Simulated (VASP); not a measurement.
# A VASP study of NiPS3 (PBEsol + D3(BJ) + U): structure first, properties next, part 3 of 7

What structure and properties does PBEsol + D3(BJ) + U give NiPS3, and how near are they to the measured ones? Left out of this account: 1 further run (relaxation: it shows nothing beyond the runs told). The start is a computed cell from the Materials Project.

VASP 6.6.1; PBEsol with D3(BJ), DFT+U (Ni d 4 eV), spin-polarised from a ferromagnetic start; plane waves and PAW (Ni, P, S).

Still holding for the runs below: The magnetic state follows from one typed start and may not be the lowest. Experiment finds antiferromagnetic order in this phase (below 156 K, arxiv:2004.05403), so this ferromagnetic run describes another state. The valence top and the conduction bottom belong to opposite spins.

So far, gap on the k-mesh (eV): step 2 (relaxing cell and atoms (PBEsol + D3(BJ) + U)) 0.676.

## (3) Second relaxation

A relaxation keeps the plane waves of the cell it began with, so it is repeated from the new cell, on a basis made for it.

The input, INCAR:

```
SYSTEM = NiPS3
PREC = Accurate
ENCUT = 400
EDIFF = 1E-06
NELM = 100
ISMEAR = 0
SIGMA = 0.05
LREAL = .FALSE.
ALGO = Normal
GGA = PS
IVDW = 12
NBANDS = 48
ISPIN = 2
MAGMOM = 1 1 0 0 0 0 0 0 0 0
LDAU = .TRUE.
LDAUTYPE = 2
LDAUL = 2 -1 -1
LDAUU = 4 0 0
LDAUJ = 0 0 0
LDAUPRINT = 1
LASPH = .TRUE.
LMAXMIX = 4
LORBIT = 11
LWAVE = .FALSE.
LCHARG = .FALSE.
KPAR = 8
IBRION = 2
NSW = 60
ISIF = 3
EDIFFG = -0.01
```

The input, POSCAR:

```
NiPS3
1.0
    2.8455955645     -4.9282173603     -0.0016828978
    2.8455955645      4.9282173603     -0.0016828978
   -1.8878334336      0.0000000000      6.0229634110
Ni P S
2 2 6
Direct
    0.3329483198      0.6670516802      0.0000000000
    0.6670516802      0.3329483198      0.0000000000
    0.0610074300      0.0610074300      0.1790558962
    0.9389925700      0.9389925700      0.8209441038
    0.0842750551      0.4338473891      0.2520101289
    0.5661526109      0.9157249449      0.7479898711
    0.2645260399      0.2645260399      0.7476977365
    0.7354739601      0.7354739601      0.2523022635
    0.4338473891      0.0842750551      0.2520101289
    0.9157249449      0.5661526109      0.7479898711
```

The input, KPOINTS:

```
Automatic mesh
0
Gamma
5 5 4
0 0 0
```

Potentials, in the order of the species: Ni, P and S (PBE family, release 64).

Command:

```sh
mpirun -np 8 vasp_std
```

Output:

```text
[banner, memory and clock lines left out]
running    8 mpi-ranks, on    1 nodes
 distrk:  each k-point on    1 cores,    8 groups
 distr:  one band on    1 cores,    1 groups

 POSCAR found type information on POSCAR NiP S
 POSCAR found :  3 types and      10 ions
 [... a notice as in an earlier step ...]

 [... a notice as in an earlier step ...]

 LDA part: xc-table for (Slater+PW92), standard interpolation
 POSCAR, INCAR and KPOINTS ok, starting setup
 FFT: planning ... GRIDC
 FFT: planning ... GRID_SOFT
 FFT: planning ... GRID
 WAVECAR not read
 entering main loop
       N       E                     dE             d eps       ncg     rms          rms(c)
DAV:   1     0.444114734107E+03    0.44411E+03   -0.23694E+04  6336   0.110E+03
DAV:   2     0.496193553945E+01   -0.43915E+03   -0.41066E+03  6824   0.279E+02
DAV:   3    -0.474233676941E+02   -0.52385E+02   -0.50421E+02  7888   0.108E+02
DAV:   4    -0.492913749894E+02   -0.18680E+01   -0.18545E+01  7760   0.219E+01
DAV:   5    -0.493508164430E+02   -0.59441E-01   -0.59409E-01  8272   0.390E+00    0.303E+01
DAV:   6    -0.500328738787E+02   -0.68206E+00   -0.25976E+01  8040   0.780E+01    0.259E+01
DAV:   7    -0.488174249434E+02    0.12154E+01   -0.10097E+01  7808   0.614E+01    0.139E+01
DAV:   8    -0.494075403725E+02   -0.59012E+00   -0.16451E+00  9584   0.834E+00    0.654E+00
DAV:   9    -0.491495183394E+02    0.25802E+00   -0.62385E-01  8232   0.173E+01    0.155E+00
DAV:  10    -0.491808137248E+02   -0.31295E-01   -0.32804E-01  8792   0.356E+00    0.973E-01
DAV:  11    -0.491783274958E+02    0.24862E-02   -0.38490E-02  8928   0.253E+00    0.504E-01
DAV:  12    -0.491789424889E+02   -0.61499E-03   -0.52928E-03  8912   0.733E-01    0.233E-01
DAV:  13    -0.491793029901E+02   -0.36050E-03   -0.59126E-04  9608   0.255E-01    0.112E-01
DAV:  14    -0.491794529020E+02   -0.14991E-03   -0.27407E-04  8864   0.995E-02    0.638E-02
DAV:  15    -0.491794926181E+02   -0.39716E-04   -0.50818E-05  9144   0.146E-01    0.183E-02
DAV:  16    -0.491794987529E+02   -0.61347E-05   -0.34604E-05  7864   0.321E-02    0.107E-02
DAV:  17    -0.491794996223E+02   -0.86943E-06   -0.13189E-06  5376   0.821E-03
   1 F= -.52088892E+02 E0= -.52088892E+02  d E =-.520889E+02  mag=     3.9999
 curvature:   0.00 expect dE= 0.000E+00 dE for cont linesearch  0.000E+00
 trial: gam= 0.00000 g(F)=  0.146E-04 g(S)=  0.159E-03 ort = 0.000E+00 (trialstep = 0.100E+01)
 search vector abs. value=  0.174E-03
 bond charge predicted
       N       E                     dE             d eps       ncg     rms          rms(c)
DAV:   1    -0.491765134935E+02    0.29853E-02   -0.15799E-02  7560   0.121E+00    0.252E-01
DAV:   2    -0.491761062036E+02    0.40729E-03   -0.71256E-03  7480   0.170E+00    0.318E-01
DAV:   3    -0.491757226024E+02    0.38360E-03   -0.12772E-03  7600   0.853E-01    0.780E-02
DAV:   4    -0.491756732557E+02    0.49347E-04   -0.32633E-04  9608   0.254E-01    0.488E-02
DAV:   5    -0.491756556424E+02    0.17613E-04   -0.16052E-04  8448   0.114E-01    0.247E-02
DAV:   6    -0.491756533658E+02    0.22766E-05   -0.83396E-06  8640   0.436E-02    0.147E-02
DAV:   7    -0.491756549321E+02   -0.15663E-05   -0.60865E-06  6528   0.173E-02    0.675E-03
DAV:   8    -0.491756552830E+02   -0.35089E-06   -0.45236E-07  4160   0.746E-03
   2 F= -.52088962E+02 E0= -.52088962E+02  d E =-.696185E-04  mag=     4.0000
[... from here on, the cycles between the ionic steps are left out ...]
   3 F= -.52088965E+02 E0= -.52088965E+02  d E =-.727740E-04  mag=     4.0000
   4 F= -.52088959E+02 E0= -.52088959E+02  d E =-.669358E-04  mag=     4.0000
   5 F= -.52088963E+02 E0= -.52088963E+02  d E =-.712445E-04  mag=     4.0000
   6 F= -.52088965E+02 E0= -.52088965E+02  d E =-.732968E-04  mag=     4.0000
   7 F= -.52088963E+02 E0= -.52088963E+02  d E =-.713681E-04  mag=     4.0000
   8 F= -.52089026E+02 E0= -.52089026E+02  d E =-.625330E-04  mag=     4.0000
   9 F= -.52089074E+02 E0= -.52089074E+02  d E =-.110444E-03  mag=     4.0000
  10 F= -.52089099E+02 E0= -.52089099E+02  d E =-.247233E-04  mag=     4.0000
  11 F= -.52089124E+02 E0= -.52089124E+02  d E =-.501962E-04  mag=     4.0000
  12 F= -.52089123E+02 E0= -.52089123E+02  d E =-.494164E-04  mag=     4.0000
  13 F= -.52089114E+02 E0= -.52089114E+02  d E =-.405771E-04  mag=     4.0000
  14 F= -.52089121E+02 E0= -.52089121E+02  d E =-.473825E-04  mag=     4.0000
  15 F= -.52089122E+02 E0= -.52089122E+02  d E =-.484126E-04  mag=     4.0000
  16 F= -.52089130E+02 E0= -.52089130E+02  d E =-.734897E-05  mag=     4.0000
 ZBRENT: can't locate minimum, use default step
 trial-energy change:   -0.000007  1 .order   -0.000007   -0.000007   -0.000008
 step:   0.9102(harm=  0.9102)  dis= 0.00037  next Energy=   -52.089153 (dE=-0.311E-04)
 bond charge predicted
       N       E                     dE             d eps       ncg     rms          rms(c)
DAV:   1    -0.491717598598E+02   -0.60101E-03   -0.99806E-04  8032   0.213E-01    0.456E-02
DAV:   2    -0.491717468078E+02    0.13052E-04   -0.22687E-04  7880   0.261E-01    0.506E-02
DAV:   3    -0.491717348911E+02    0.11917E-04   -0.45009E-05  7824   0.149E-01    0.156E-02
DAV:   4    -0.491717332691E+02    0.16220E-05   -0.15487E-05  9560   0.369E-02    0.108E-02
DAV:   5    -0.491717319040E+02    0.13651E-05   -0.55121E-06  6544   0.329E-02    0.463E-03
DAV:   6    -0.491717315211E+02    0.38291E-06   -0.51289E-07  3704   0.560E-03
  17 F= -.52089141E+02 E0= -.52089141E+02  d E =-.191091E-04  mag=     4.0000
 curvature:  -0.73 expect dE=-0.141E-04 dE for cont linesearch -0.295E-06
 trial: gam= 0.35343 g(F)=  0.959E-05 g(S)=  0.957E-05 ort = 0.373E-05 (trialstep = 0.364E+00)
 search vector abs. value=  0.261E-04
 reached required accuracy - stopping structural energy minimisation
```

Elapsed: 4.3 min, on 8 MPI ranks of Intel Xeon 6975P-C (Granite Rapids), shared host; peak memory 4.2 GiB; 34 min of CPU time.

OUTCAR, selected parts (step 3):

```text
  LATTYP: Found a base centered monoclinic cell.
 ALAT       =     5.6911921243
 B/A-ratio  =     1.7318752390
 C/A-ratio  =     1.1090635601
 COS(beta)  =    -0.2996557246

The static configuration has the point symmetry C_2h.

 Found     33 irreducible k-points:

   dimension x,y,z NGX =    40 NGY =   40 NGZ =   42
   dimension x,y,z NGXF=    80 NGYF=   80 NGZF=   84

   ENCUT  =  400.0 eV  29.40 Ry    5.42 a.u.   9.28  9.28 10.29*2*pi/ulx,y,z

   NELECT =      66.0000    total number of electrons

 Edisp (eV)   -2.91797

atom =   1  type =  1  l = 2

 onsite density matrix

spin component  1

  0.9648  0.0216  0.0000 -0.0000 -0.0000
  0.0216  0.9870 -0.0000 -0.0000 -0.0000
  0.0000 -0.0000  0.9591 -0.0000 -0.0001
 -0.0000 -0.0000 -0.0000  0.9872 -0.0216
 -0.0000 -0.0000 -0.0001 -0.0216  0.9648

spin component  2

  0.7619 -0.2826  0.0000  0.0000  0.0000
 -0.2826  0.4993  0.0000  0.0000  0.0000
  0.0000  0.0000  0.9521 -0.0004  0.0001
  0.0000  0.0000 -0.0004  0.5039  0.2798
  0.0000  0.0000  0.0001  0.2798  0.7638

 occupancies and eigenvectors

  o =  0.3190  v =  0.0000  0.0000  0.0000  0.0000  0.0000  0.5379  0.8430 -0.0000 -0.0000 -0.0000      0.0000  0.0000  0.0000  0.0000  0.0000  0.0000  0.0000  0.0000  0.0000  0.0000
  o =  0.3253  v =  0.0000  0.0000  0.0000  0.0000  0.0000  0.0000 -0.0000 -0.0006 -0.8429  0.5380      0.0000  0.0000  0.0000  0.0000  0.0000  0.0000  0.0000  0.0000  0.0000  0.0000
  o =  0.9422  v =  0.0000  0.0000  0.0000  0.0000  0.0000 -0.8430  0.5379 -0.0000 -0.0000 -0.0000      0.0000  0.0000  0.0000  0.0000  0.0000  0.0000  0.0000  0.0000  0.0000  0.0000
  o =  0.9423  v =  0.0000  0.0000  0.0000  0.0000  0.0000  0.0000 -0.0000 -0.0094 -0.5380 -0.8429      0.0000  0.0000  0.0000  0.0000  0.0000  0.0000  0.0000  0.0000  0.0000  0.0000
  o =  0.9516  v = -0.8536  0.5210  0.0000 -0.0000 -0.0000  0.0000  0.0000  0.0000  0.0000  0.0000      0.0000  0.0000  0.0000  0.0000  0.0000  0.0000  0.0000  0.0000  0.0000  0.0000
  o =  0.9516  v =  0.0000  0.0000  0.0096  0.5191  0.8547  0.0000  0.0000  0.0000  0.0000  0.0000      0.0000  0.0000  0.0000  0.0000  0.0000  0.0000  0.0000  0.0000  0.0000  0.0000
  o =  0.9521  v =  0.0000  0.0000  0.0000  0.0000  0.0000  0.0000  0.0000  1.0000 -0.0056 -0.0076      0.0000  0.0000  0.0000  0.0000  0.0000  0.0000  0.0000  0.0000  0.0000  0.0000
  o =  0.9591  v =  0.0000 -0.0000  1.0000 -0.0051 -0.0081  0.0000  0.0000  0.0000  0.0000  0.0000      0.0000  0.0000  0.0000  0.0000  0.0000  0.0000  0.0000  0.0000  0.0000  0.0000
  o =  1.0002  v = -0.5210 -0.8536 -0.0000  0.0000  0.0000  0.0000  0.0000  0.0000  0.0000  0.0000      0.0000  0.0000  0.0000  0.0000  0.0000  0.0000  0.0000  0.0000  0.0000  0.0000
  o =  1.0004  v =  0.0000 -0.0000 -0.0001 -0.8547  0.5191  0.0000  0.0000  0.0000  0.0000  0.0000      0.0000  0.0000  0.0000  0.0000  0.0000  0.0000  0.0000  0.0000  0.0000  0.0000

atom =   2  type =  1  l = 2

 onsite density matrix

spin component  1

spin component  2

 occupancies and eigenvectors

 E-fermi :   6.4854

 spin component 1
 k-point     1 :       0.0000    0.0000    0.0000
  band No.  band energies     occupation
    ...
     31       4.8451      1.00000
     32       5.1207      1.00000
     33       5.2505      1.00000
     34       5.8837      1.00000
     35       5.9502      1.00000
     36       8.7634      0.00000
     37       8.9967      0.00000
     38       9.2450      0.00000
     39       9.5426      0.00000
     40      10.1497      0.00000
    ...

 k-point     2 :       0.2000    0.0000   -0.0000
  band No.  band energies     occupation
    ...
     31       4.7189      1.00000
     32       5.1325      1.00000
     33       5.1699      1.00000
     34       5.3817      1.00000
     35       5.7270      1.00000
     36       9.0472      0.00000
     37       9.1822      0.00000
     38       9.5969      0.00000
     39       9.6574      0.00000
     40      10.0984      0.00000
    ...

 k-point     3 :       0.4000    0.0000   -0.0000
  band No.  band energies     occupation
    ...
     31       4.6467      1.00000
     32       4.9232      1.00000
     33       5.2953      1.00000
     34       5.5533      1.00000
     35       5.7908      1.00000
     36       8.7748      0.00000
     37       8.9341      0.00000
     38       9.3429      0.00000
     39       9.8145      0.00000
     40      10.1408      0.00000
    ...

 k-point     4 :       0.2000    0.2000   -0.0000
  band No.  band energies     occupation
    ...
     31       4.5329      1.00000
     32       5.0168      1.00000
     33       5.3453      1.00000
     34       5.4276      1.00000
     35       5.7006      1.00000
     36       8.5862      0.00000
     37       8.8663      0.00000
     38       9.5128      0.00000
     39       9.8212      0.00000
     40      10.1874      0.00000
    ...

 Edisp (eV)   -2.91741

  Total      -0.02964    -0.02876    -0.01628     0.00000     0.00000    -0.00258
  in kB      -0.28187    -0.27358    -0.15484     0.00000     0.00000    -0.02459
  external pressure =       -0.24 kB  Pullay stress =        0.00 kB

  energy-cutoff  :      400.00
  volume of cell :      168.45
      direct lattice vectors                 reciprocal lattice vectors
     2.845368512 -4.927406308 -0.002877534     0.175780079 -0.101473264  0.055290550
     2.845368512  4.927406308 -0.002877534     0.175780079  0.101473264  0.055290550
    -1.890206269  0.000000000  6.009356176     0.000168342  0.000000000  0.166460128

 POSITION                                       TOTAL-FORCE (eV/Angst)
 -----------------------------------------------------------------------------------
      2.84537      1.64638     -0.00288        -0.000000      0.000274     -0.000000
      2.84537     -1.64638     -0.00288        -0.000000     -0.000274      0.000000
      0.00987      0.00000      1.07800         0.001931      0.000000     -0.005351
      3.79066      0.00000      4.92560        -0.001931      0.000000      0.005351
      0.99939      1.72286      1.51570         0.001919     -0.001651      0.002830
      2.80114      1.72286      4.48790        -0.001919     -0.001651     -0.002830
      0.09101      0.00000      4.48916        -0.005399      0.000000     -0.002988
      3.70952      0.00000      1.51444         0.005399      0.000000      0.002988
      0.99939     -1.72286      1.51570         0.001919      0.001651      0.002830
      2.80114     -1.72286      4.48790        -0.001919      0.001651     -0.002830
 -----------------------------------------------------------------------------------
    total drift:                                0.000000      0.000000     -0.000000

  FREE ENERGIE OF THE ION-ELECTRON SYSTEM (eV)
  ---------------------------------------------------
  free  energy   TOTEN  =       -52.0891413413 eV

  energy  without entropy=      -52.0891413413  energy(sigma->0) =      -52.08914134

 total charge
# of ion       s       p       d       tot
------------------------------------------
    1        0.389   0.458   8.317   9.164
    2        0.389   0.458   8.317   9.164
    3        0.994   1.445   0.000   2.439
    4        0.994   1.445   0.000   2.439
    5        1.357   2.342   0.000   3.698
    6        1.357   2.342   0.000   3.698
    7        1.354   2.345   0.000   3.699
    8        1.354   2.345   0.000   3.699
    9        1.357   2.342   0.000   3.698
   10        1.357   2.342   0.000   3.698
--------------------------------------------------
tot         10.901  17.861  16.634  45.396

 magnetization (x)
# of ion       s       p       d       tot
------------------------------------------
    1        0.002   0.002   1.382   1.386
    2        0.002   0.002   1.382   1.386
    3        0.001   0.010   0.000   0.011
    4        0.001   0.010   0.000   0.011
    5        0.011   0.106   0.000   0.117
    6        0.011   0.106   0.000   0.117
    7        0.012   0.106   0.000   0.118
    8        0.012   0.106   0.000   0.118
    9        0.011   0.106   0.000   0.117
   10        0.011   0.106   0.000   0.117
--------------------------------------------------
tot          0.077   0.659   2.764   3.500

[... 3 parts as in an earlier step ...]

[... 11 further parts left out ...]
```

CONTCAR:

```
NiPS3
   1.00000000000000
     2.8453685117079979   -4.9274063084953150   -0.0028775338640159
     2.8453685117079979    4.9274063084953150   -0.0028775338640159
    -1.8902062691642618    0.0000000000000000    6.0093561760338101
  Ni              P               S
     2     2     6
Direct
     0.3329366591477529    0.6670633408522473    0.0000000000000000
     0.6670633408522473    0.3329366591477529    0.0000000000000000
     0.0613380311705403    0.0613380311705403    0.1794464305582510
     0.9386619688294598    0.9386619688294598    0.8205535694417490
     0.0846527376969286    0.4343018922218536    0.2524713707726967
     0.5656981077781464    0.9153472623030715    0.7475286292273035
     0.2642063195039571    0.2642063195039571    0.7472822921572179
     0.7357936804960428    0.7357936804960428    0.2527177078427822
     0.4343018922218536    0.0846527376969286    0.2524713707726967
     0.9153472623030715    0.5656981077781464    0.7475286292273035
```

Step by step:

```csv
step,energy less that of the first step (eV),largest force (eV/Å),pressure (GPa),volume (Å³)
1,0.0000,0.0081,-0.09,168.90
2,-0.0001,0.0200,0.03,168.67
3,-0.0001,0.0163,0.07,168.70
4,-0.0001,0.0101,-0.02,168.77
5,-0.0001,0.0120,-0.05,168.74
6,-0.0001,0.0143,-0.03,168.72
7,-0.0001,0.0151,0.03,168.71
8,-0.0001,0.0182,0.01,168.65
9,-0.0002,0.0247,-0.06,168.54
10,-0.0002,0.0172,-0.03,168.49
11,-0.0002,0.0112,0.05,168.38
12,-0.0002,0.0121,0.04,168.41
13,-0.0002,0.0125,-0.02,168.45
14,-0.0002,0.0116,-0.05,168.42
15,-0.0002,0.0108,0.01,168.41
16,-0.0002,0.0101,0.01,168.42
17,-0.0002,0.0062,-0.02,168.45
```

```csv
cell as run,before,after,change
a (Å),5.691,5.690,-0.0 %
b (Å),5.691,5.690,-0.0 %
c (Å),6.312,6.300,-0.2 %
α (°),98.62,98.66,+0.0 %
β (°),98.62,98.66,+0.0 %
volume (Å³/atom),16.89,16.85,-0.3 %
```

Final coordinates:

```xyz
10
Lattice="2.8454 -4.9274 -0.0029 2.8454 4.9274 -0.0029 -1.8902 0.0000 6.0094" Properties=species:S:1:pos:R:3 pbc="T T T"
Ni    2.8454    1.6464   -0.0029
Ni    2.8454   -1.6464   -0.0029
P     0.0099    0.0000    1.0780
P     3.7907    0.0000    4.9256
S     0.9994    1.7229    1.5157
S     2.8011    1.7229    4.4879
S     0.0910    0.0000    4.4892
S     3.7095    0.0000    1.5144
S     0.9994   -1.7229    1.5157
S     2.8011   -1.7229    4.4879
```

Numbers from this step:

```
free energy (TOTEN)                             : -52.0891 eV
Fermi energy                                    : 6.485 eV
pressure                                        : -0.02368 GPa
least direct gap on the k-mesh, within one spin : 1.802 eV
SCF cycles over all ionic steps                 : 96
gap on the k-mesh                               : 0.6728 eV
```

It ends with a largest force of 0.006 eV/Å and a pressure of -0.02 GPa.

(Continued in part 4 of 7.)

[Lines on the potential files, build, host, timing and source positions are cut from VASP's logs without a mark.]

[Logs are printed without paths, hosts, clocks, repeated set-up lines and the standing remarks that a program may print on its own settings, such as how far it seeks lower states.]

[Hosts, paths, dates, database ids (printed as entryN), source tags and the programs' standing remarks are cut or masked in the printed files.]

[A measured line is paired with the nearest computed mode of its activity, which favours agreement.]

[In band tables of VASP the shares of atoms and orbitals are scaled to a sum of 1 inside the atoms' spheres.]
